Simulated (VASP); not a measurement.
# Zr2SiTe2As in VASP: reference runs

Aim: a first look at Zr2SiTe2As with PBE, on the cell as given.

Everything below comes from runs of VASP 6.6.1. Logs are shortened: lines on timing, memory, paths and dates and some standing lists are left out, and cuts for length are marked.

## 1. The cell of the first run

The cell holds a slab with vacuum, 12 atoms: a = 3.753 Å, b = 3.753 Å, c = 32.256 Å, α = 90.00°, β = 90.00°, γ = 90.00°.

## 2. Single point, PBE (the (0 0 1) slab of Zr2SiTe2As, cut from the database cell, not relaxed)

Input file INCAR:

```
ALGO = Normal
DIPOL = 0.5 0.5 0.500
EDIFF = 1E-7
ENCUT = 520
GGA = PE
IDIPOL = 3
ISIF = 2
ISMEAR = -1
LASPH = T
LCHARG = F
LDIPOL = T
LREAL = F
LWAVE = F
NBANDS = 57
NELM = 60
PREC = Accurate
SIGMA = 0.05
```

Input file KPOINTS:

```
k-points
0
Gamma
  7 7 1
```

Input file POSCAR:

```
Zr2SiTe2As
1.0
    3.7525240000      0.0000000000      0.0000000000
    0.0000000000      3.7525240000      0.0000000000
    0.0000000000      0.0000000000     32.2556187346
Te Zr Si As
4 4 2 2
Direct
    0.0000000000      0.5000000000      0.2325176293
    0.5000000000      0.0000000000      0.4488692917
    0.0000000000      0.5000000000      0.5511307083
    0.5000000000      0.0000000000      0.7674823707
    0.5000000000      0.0000000000      0.2757527869
    0.0000000000      0.5000000000      0.4056341341
    0.5000000000      0.0000000000      0.5943658659
    0.0000000000      0.5000000000      0.7242472131
    0.5000000000      0.5000000000      0.3406934605
    0.5000000000      0.5000000000      0.6593065395
    0.0000000000      0.0000000000      0.3406934605
    0.0000000000      0.0000000000      0.6593065395
```

Potentials or basis: VASP PAW PBE potentials, release 64 (Te, Zr_sv, Si, As).

On the command line:

```bash
cat potpaw_PBE.64/Te/POTCAR potpaw_PBE.64/Zr_sv/POTCAR potpaw_PBE.64/Si/POTCAR potpaw_PBE.64/As/POTCAR > POTCAR
mpirun -np 1 vasp_std > vasp.out
```

OUTCAR:

```text
EDIFF = 1E-7
   ENCUT = 520
   GGA = PE
   ISIF = 2
   ISMEAR = -1
   LASPH = T
   LREAL = F
   NELM = 60
   PREC = Accurate

 ion  position               nearest neighbor table
   1  0.000  0.500  0.233-   5 3.00   5 3.00   5 3.00   5 3.00
   2  0.500  0.000  0.449-   6 3.00   6 3.00   6 3.00   6 3.00
   3  0.000  0.500  0.551-   7 3.00   7 3.00   7 3.00   7 3.00
   4  0.500  0.000  0.767-   8 3.00   8 3.00   8 3.00   8 3.00
   5  0.500  0.000  0.276-   9 2.81  11 2.81   9 2.81  11 2.81   1 3.00   1 3.00   1 3.00   1 3.00

   6  0.000  0.500  0.406-   9 2.81  11 2.81  11 2.81   9 2.81   2 3.00   2 3.00   2 3.00   2 3.00

   7  0.500  0.000  0.594-  10 2.81  12 2.81  10 2.81  12 2.81   3 3.00   3 3.00   3 3.00   3 3.00

   8  0.000  0.500  0.724-  10 2.81  12 2.81  12 2.81  10 2.81   4 3.00   4 3.00   4 3.00   4 3.00

   9  0.500  0.500  0.341-  11 2.65  11 2.65  11 2.65  11 2.65   6 2.81   6 2.81   5 2.81   5 2.81

  10  0.500  0.500  0.659-  12 2.65  12 2.65  12 2.65  12 2.65   8 2.81   8 2.81   7 2.81   7 2.81

  11  0.000  0.000  0.341-   9 2.65   9 2.65   9 2.65   9 2.65   6 2.81   5 2.81   5 2.81   6 2.81

  12  0.000  0.000  0.659-  10 2.65  10 2.65  10 2.65  10 2.65   8 2.81   7 2.81   7 2.81   8 2.81

  LATTYP: Found a simple tetragonal cell.
 ALAT       =     3.7525240000
 C/A-ratio  =     8.5957128414

  Lattice vectors:

 A1 = (   3.7525240000,   0.0000000000,   0.0000000000)
 A2 = (   0.0000000000,   3.7525240000,   0.0000000000)
 A3 = (   0.0000000000,   0.0000000000,  32.2556187346)

Analysis of symmetry for initial positions (statically):
=====================================================================
 Subroutine PRICEL returns:
 Original cell was already a primitive cell.

 Routine SETGRP: Setting up the symmetry group for a
 simple tetragonal supercell.

 Subroutine GETGRP returns: Found  8 space group operations
 (whereof  8 operations were pure point group operations)
 out of a pool of 16 trial point group operations.

The static configuration has the point symmetry D_2d.

Analysis of symmetry for dynamics (positions and initial velocities):
=====================================================================
 Subroutine PRICEL returns:
 Original cell was already a primitive cell.

 Routine SETGRP: Setting up the symmetry group for a
 simple tetragonal supercell.

 Subroutine GETGRP returns: Found  8 space group operations
 (whereof  8 operations were pure point group operations)
 out of a pool of 16 trial point group operations.

The dynamic configuration has the point symmetry D_2d.

 Subroutine INISYM returns: Found  8 space group operations
 (whereof  8 operations are pure point group operations),
 and found     1 'primitive' translations

----------------------------------------------------------------------------------------

                                     Primitive cell

  volume of cell :     454.2054

  direct lattice vectors                    reciprocal lattice vectors
     3.752524000  0.000000000  0.000000000     0.266487303  0.000000000  0.000000000
     0.000000000  3.752524000  0.000000000     0.000000000  0.266487303  0.000000000
     0.000000000  0.000000000 32.255618735     0.000000000  0.000000000  0.031002351

  length of vectors
     3.752524000  3.752524000 32.255618735     0.266487303  0.266487303  0.031002351

  position of ions in fractional coordinates (direct lattice)
     0.000000000  0.500000000  0.232517629
     0.500000000  0.000000000  0.448869292
     0.000000000  0.500000000  0.551130708
     0.500000000  0.000000000  0.767482371
     0.500000000  0.000000000  0.275752787
     0.000000000  0.500000000  0.405634134
     0.500000000  0.000000000  0.594365866
     0.000000000  0.500000000  0.724247213
     0.500000000  0.500000000  0.340693460
     0.500000000  0.500000000  0.659306540
     0.000000000  0.000000000  0.340693460
     0.000000000  0.000000000  0.659306540

  ion indices of the primitive-cell ions
   primitive index   ion index
                 1           1
                 2           2
                 3           3
                 4           4
                 5           5
                 6           6
                 7           7
                 8           8
                 9           9
                10          10
                11          11
                12          12

----------------------------------------------------------------------------------------

 KPOINTS: k-points

Automatic generation of k-mesh.
 Grid dimensions read from file:
 generate k-points for:    7    7    1

 Generating k-lattice:

  Cartesian coordinates                     Fractional coordinates (reciprocal lattice)
     0.038069615  0.000000000  0.000000000     0.142857143  0.000000000  0.000000000
     0.000000000  0.038069615  0.000000000     0.000000000  0.142857143  0.000000000
     0.000000000  0.000000000  0.031002351     0.000000000  0.000000000  1.000000000

  Length of vectors
     0.038069615  0.038069615  0.031002351

  Shift w.r.t. Gamma in fractional coordinates (k-lattice)
     0.000000000  0.000000000  0.000000000

 Subroutine IBZKPT returns following result:
 ===========================================

 Found     10 irreducible k-points:

 Following reciprocal coordinates:
            Coordinates               Weight
  0.000000  0.000000  0.000000      1.000000
  0.142857  0.000000  0.000000      4.000000
  0.285714  0.000000  0.000000      4.000000
  0.428571  0.000000  0.000000      4.000000
  0.142857  0.142857  0.000000      4.000000
  0.285714  0.142857  0.000000      8.000000
  0.428571  0.142857  0.000000      8.000000
  0.285714  0.285714  0.000000      4.000000
  0.428571  0.285714  0.000000      8.000000
  0.428571  0.428571  0.000000      4.000000
   k-points           NKPTS =     10   k-points in BZ     NKDIM =     10   number of bands    NBANDS=     57
   number of dos      NEDOS =    301   number of ions     NIONS =     12
   total plane-waves  NPLWV = 188160
   dimension x,y,z NGX =    28 NGY =   28 NGZ =  240
   dimension x,y,z NGXF=    56 NGYF=   56 NGZF=  480
   ions per type =               4   4   2   2
   NGX,Y,Z   is equivalent  to a cutoff of  12.40, 12.40, 12.37 a.u.
   NGXF,Y,Z  is equivalent  to a cutoff of  24.81, 24.81, 24.74 a.u.
 SYSTEM =  unknown system
   PREC   = accura    normal or accurate (medium, high low for compatibility)
   ISTART =      0    job   : 0-new  1-cont  2-samecut
   ICHARG =      2    charge: 1-file 2-atom 10-const
   ISPIN  =      1    spin polarized calculation?
   LNONCOLLINEAR =      F non collinear calculations
   LSORBIT =      F    spin-orbit coupling
   LASPH  =      T    aspherical Exc in radial PAW
   ENCUT  =  520.0 eV  38.22 Ry    6.18 a.u.   6.98  6.98 59.97*2*pi/ulx,y,z
   NELM   =     60;   NELMIN=  2; NELMDL= -5     # of ELM steps
   EDIFF  = 0.1E-06   stopping-criterion for ELM
   LREAL  =      F    real-space projection
   EDIFFG = 0.1E-05   stopping-criterion for IOM
   NSW    =      0    number of steps for IOM
   IBRION =     -1    ionic relax: 0-MD 1-quasi-New 2-CG
   NFREE  =      0    steps in history (QN), initial steepest desc. (CG)
   ISIF   =      2    stress and relaxation
   ISYM   =      2    0-nonsym 1-usesym 2-fastsym
   POTIM  = 0.5000    time-step for ionic-motion
   TEBEG  =    0.0;   TEEND  =   0.0 temperature during run
   PSTRESS=    0.0 pullay stress
   NELECT =      90.0000    total number of electrons
   NUPDOWN=      -1.0000    fix difference up-down
   EMIN   =  10.00;   EMAX   =-10.00  energy-range for DOS
   EFERMI =   0.00;   METHOD = LEGACY
   ISMEAR =    -1;   SIGMA  =   0.05  broadening in eV -4-tet -1-fermi 0-gaus
   EFERMI_NEDOS =   21; number of points for ismear=-14 and -15
   IALGO  =     38    algorithm
   IMIX   =      4    mixing-type and parameters
     AMIX     =   0.40;   BMIX     =  1.00
     AMIX_MAG =   1.60;   BMIX_MAG =  1.00
  volume/ion in A,a.u.               =      37.85       255.43
  Fermi-wavevector in a.u.,A,eV,Ry     =   0.954417  1.803587 12.393711  0.910912
  Thomas-Fermi vector in A             =   2.083162
   LORBIT       =      0    0 simple, 1 ext, 2 COOP (PROOUT), +10 PAW based schemes
   GGA     = PE    functional components
   LHFCALC =     F    Hartree Fock is set to
   AEXX    =    0.0000 exact exchange contribution
   IVDW    =     0    specifies the selected vdW correction
   LEPSILON=     F    determine dielectric tensor
   LRPA    =     F    only Hartree local field effects (RPA)
 non-spin polarized calculation
  energy-cutoff  :      520.00
  volume of cell :      454.21
 maximum number of plane-waves:     12276
 NGX is ok and might be reduce to    28
   NGX = 13   NGY = 13   NGZ =119

 dipolmoment           0.000000      0.000000     -0.000000 electrons x Angstroem

 number of electron      90.0000002 magnetization

 dipolmoment           0.000000      0.000000      0.000000 electrons x Angstroem

 Free energy of the ion-electron system (eV)
  ---------------------------------------------------
  ext. energy  EPLUGINS =         0.00000000
  ---------------------------------------------------
  free energy    TOTEN  =       -77.10499405 eV

  energy without entropy =      -77.08446965  energy(sigma->0) =      -77.09473185

 E-fermi :   3.1709     XC(G=0):  -6.7786

 val. band max:        3.1594160187   @ k =   0.2857   0.0000   0.0000
 cond. band min:       3.3146571548   @ k =   0.0000   0.0000   0.0000
 fundamental gap:      0.1552411360
 Fermi energy:         3.1709328627

 k-point     1 :       0.0000    0.0000    0.0000
  band No.  band energies     occupation
      1     -46.1867      2.00000
      2     -46.1867      2.00000
      3     -46.1796      2.00000
      4     -46.1796      2.00000
      5     -24.3122      2.00000
      6     -24.3121      2.00000
[... 49 lines left out ...]
     56       4.9251      0.00000
     57       4.9600      0.00000

 k-point     2 :       0.1429    0.0000    0.0000
  band No.  band energies     occupation
      1     -46.1854      2.00000
      2     -46.1854      2.00000
      3     -46.1784      2.00000
      4     -46.1783      2.00000
      5     -24.3073      2.00000
      6     -24.3072      2.00000
[... 49 lines left out ...]
     56       5.2528      0.00000
     57       5.3394      0.00000

 k-point     3 :       0.2857    0.0000    0.0000
  band No.  band energies     occupation
      1     -46.1826      2.00000
      2     -46.1824      2.00000
      3     -46.1755      2.00000
      4     -46.1754      2.00000
      5     -24.2962      2.00000
      6     -24.2958      2.00000
[... 354 lines left out ...]
      1     -46.1762      2.00000
      2     -46.1762      2.00000
      3     -46.1692      2.00000
      4     -46.1691      2.00000
      5     -24.2992      2.00000
      6     -24.2886      2.00000
[... 49 lines left out ...]
     56       5.9497      0.00000
     57       5.9900      0.00000

 k-point    10 :       0.4286    0.4286    0.0000
  band No.  band energies     occupation
      1     -46.1740      2.00000
      2     -46.1740      2.00000
      3     -46.1669      2.00000
      4     -46.1669      2.00000
      5     -24.2920      2.00000
      6     -24.2920      2.00000
[... 49 lines left out ...]
     56       6.3003      0.00000
     57       6.3566      0.00000

------------------------ aborting loop because EDIFF is reached ----------------------------------------

 vacuum level on the upper side and lower side of the slab       (xc-potential included)        -0.098        -0.098

  FORCE on cell =-STRESS in cart. coord.  units (eV):
  Direction    XX          YY          ZZ          XY          YZ          ZX
  --------------------------------------------------------------------------------------
  -------------------------------------------------------------------------------------
  Total       -0.8027088     -0.8027088     -1.2678380      0.0000000      0.0000000      0.0000000
  in kB       -2.8314980     -2.8314980     -4.4722082      0.0000000      0.0000000      0.0000000
  external PRESSURE =      -3.3784014 kB  Pullay stress =       0.0000000 kB

 VOLUME and BASIS-vectors are now :
 -----------------------------------------------------------------------------
  energy-cutoff  :      520.00
  volume of cell :      454.21
      direct lattice vectors                 reciprocal lattice vectors
     3.752524000  0.000000000  0.000000000     0.266487303  0.000000000  0.000000000
     0.000000000  3.752524000  0.000000000     0.000000000  0.266487303  0.000000000
     0.000000000  0.000000000 32.255618735     0.000000000  0.000000000  0.031002351

 POSITION                                       TOTAL-FORCE (eV/Angst)
 -----------------------------------------------------------------------------------
      0.00000      1.87626      7.50000         0.000000      0.000000      0.051768
      1.87626      0.00000     14.47856         0.000000      0.000000     -0.115465
      0.00000      1.87626     17.77706         0.000000      0.000000      0.115465
      1.87626      0.00000     24.75562         0.000000      0.000000     -0.051768
      1.87626      0.00000      8.89458        -0.000000     -0.000000      0.069599
      0.00000      1.87626     13.08398         0.000000      0.000000     -0.029914
      1.87626      0.00000     19.17164         0.000000      0.000000      0.029914
      0.00000      1.87626     23.36104        -0.000000      0.000000     -0.069599
      1.87626      1.87626     10.98928         0.000000     -0.000000     -0.003761
      1.87626      1.87626     21.26634         0.000000      0.000000      0.003761
      0.00000      0.00000     10.98928         0.000000      0.000000     -0.008146
      0.00000      0.00000     21.26634         0.000000      0.000000      0.008146
 -----------------------------------------------------------------------------------
    total drift:                               -0.000000     -0.000000      0.000000

  FREE ENERGIE OF THE ION-ELECTRON SYSTEM (eV)
  ---------------------------------------------------
  free  energy   TOTEN  =       -77.1049940480 eV

  energy  without entropy=      -77.0844696499  energy(sigma->0) =      -77.09473185

 vacuum level on the upper side and lower side of the slab         7.711         7.711
```

Wall time 13 min (1 thread of Intel Xeon Platinum 8259CL at 2.50GHz (Skylake/Cascade Lake), shared host); peak memory 0.57 GiB.

Results:

| Item | Value |
| --- | --- |
| Free energy | -77.1050 eV |
| Largest force | 0.115 eV/Å |
| Band gap on the k mesh | none (metal or under the smearing width) |

Forces in eV/Å, atoms in the order of the input:
```
Te   0.000  0.000  0.052
Te   0.000  0.000 -0.115
Te   0.000  0.000  0.115
Te   0.000  0.000 -0.052
Zr   0.000  0.000  0.070
Zr   0.000  0.000 -0.030
Zr   0.000  0.000  0.030
Zr   0.000  0.000 -0.070
Si   0.000  0.000 -0.004
Si   0.000  0.000  0.004
As   0.000  0.000 -0.008
As   0.000  0.000  0.008
```

Levels at points of the mesh, in eV from the Fermi level:
```
           k point  band 42  band 43  band 44  band 45  band 46  band 47
(0.00, 0.00, 0.00)    -1.07    -0.96    -0.96     0.14     0.16     0.61
```
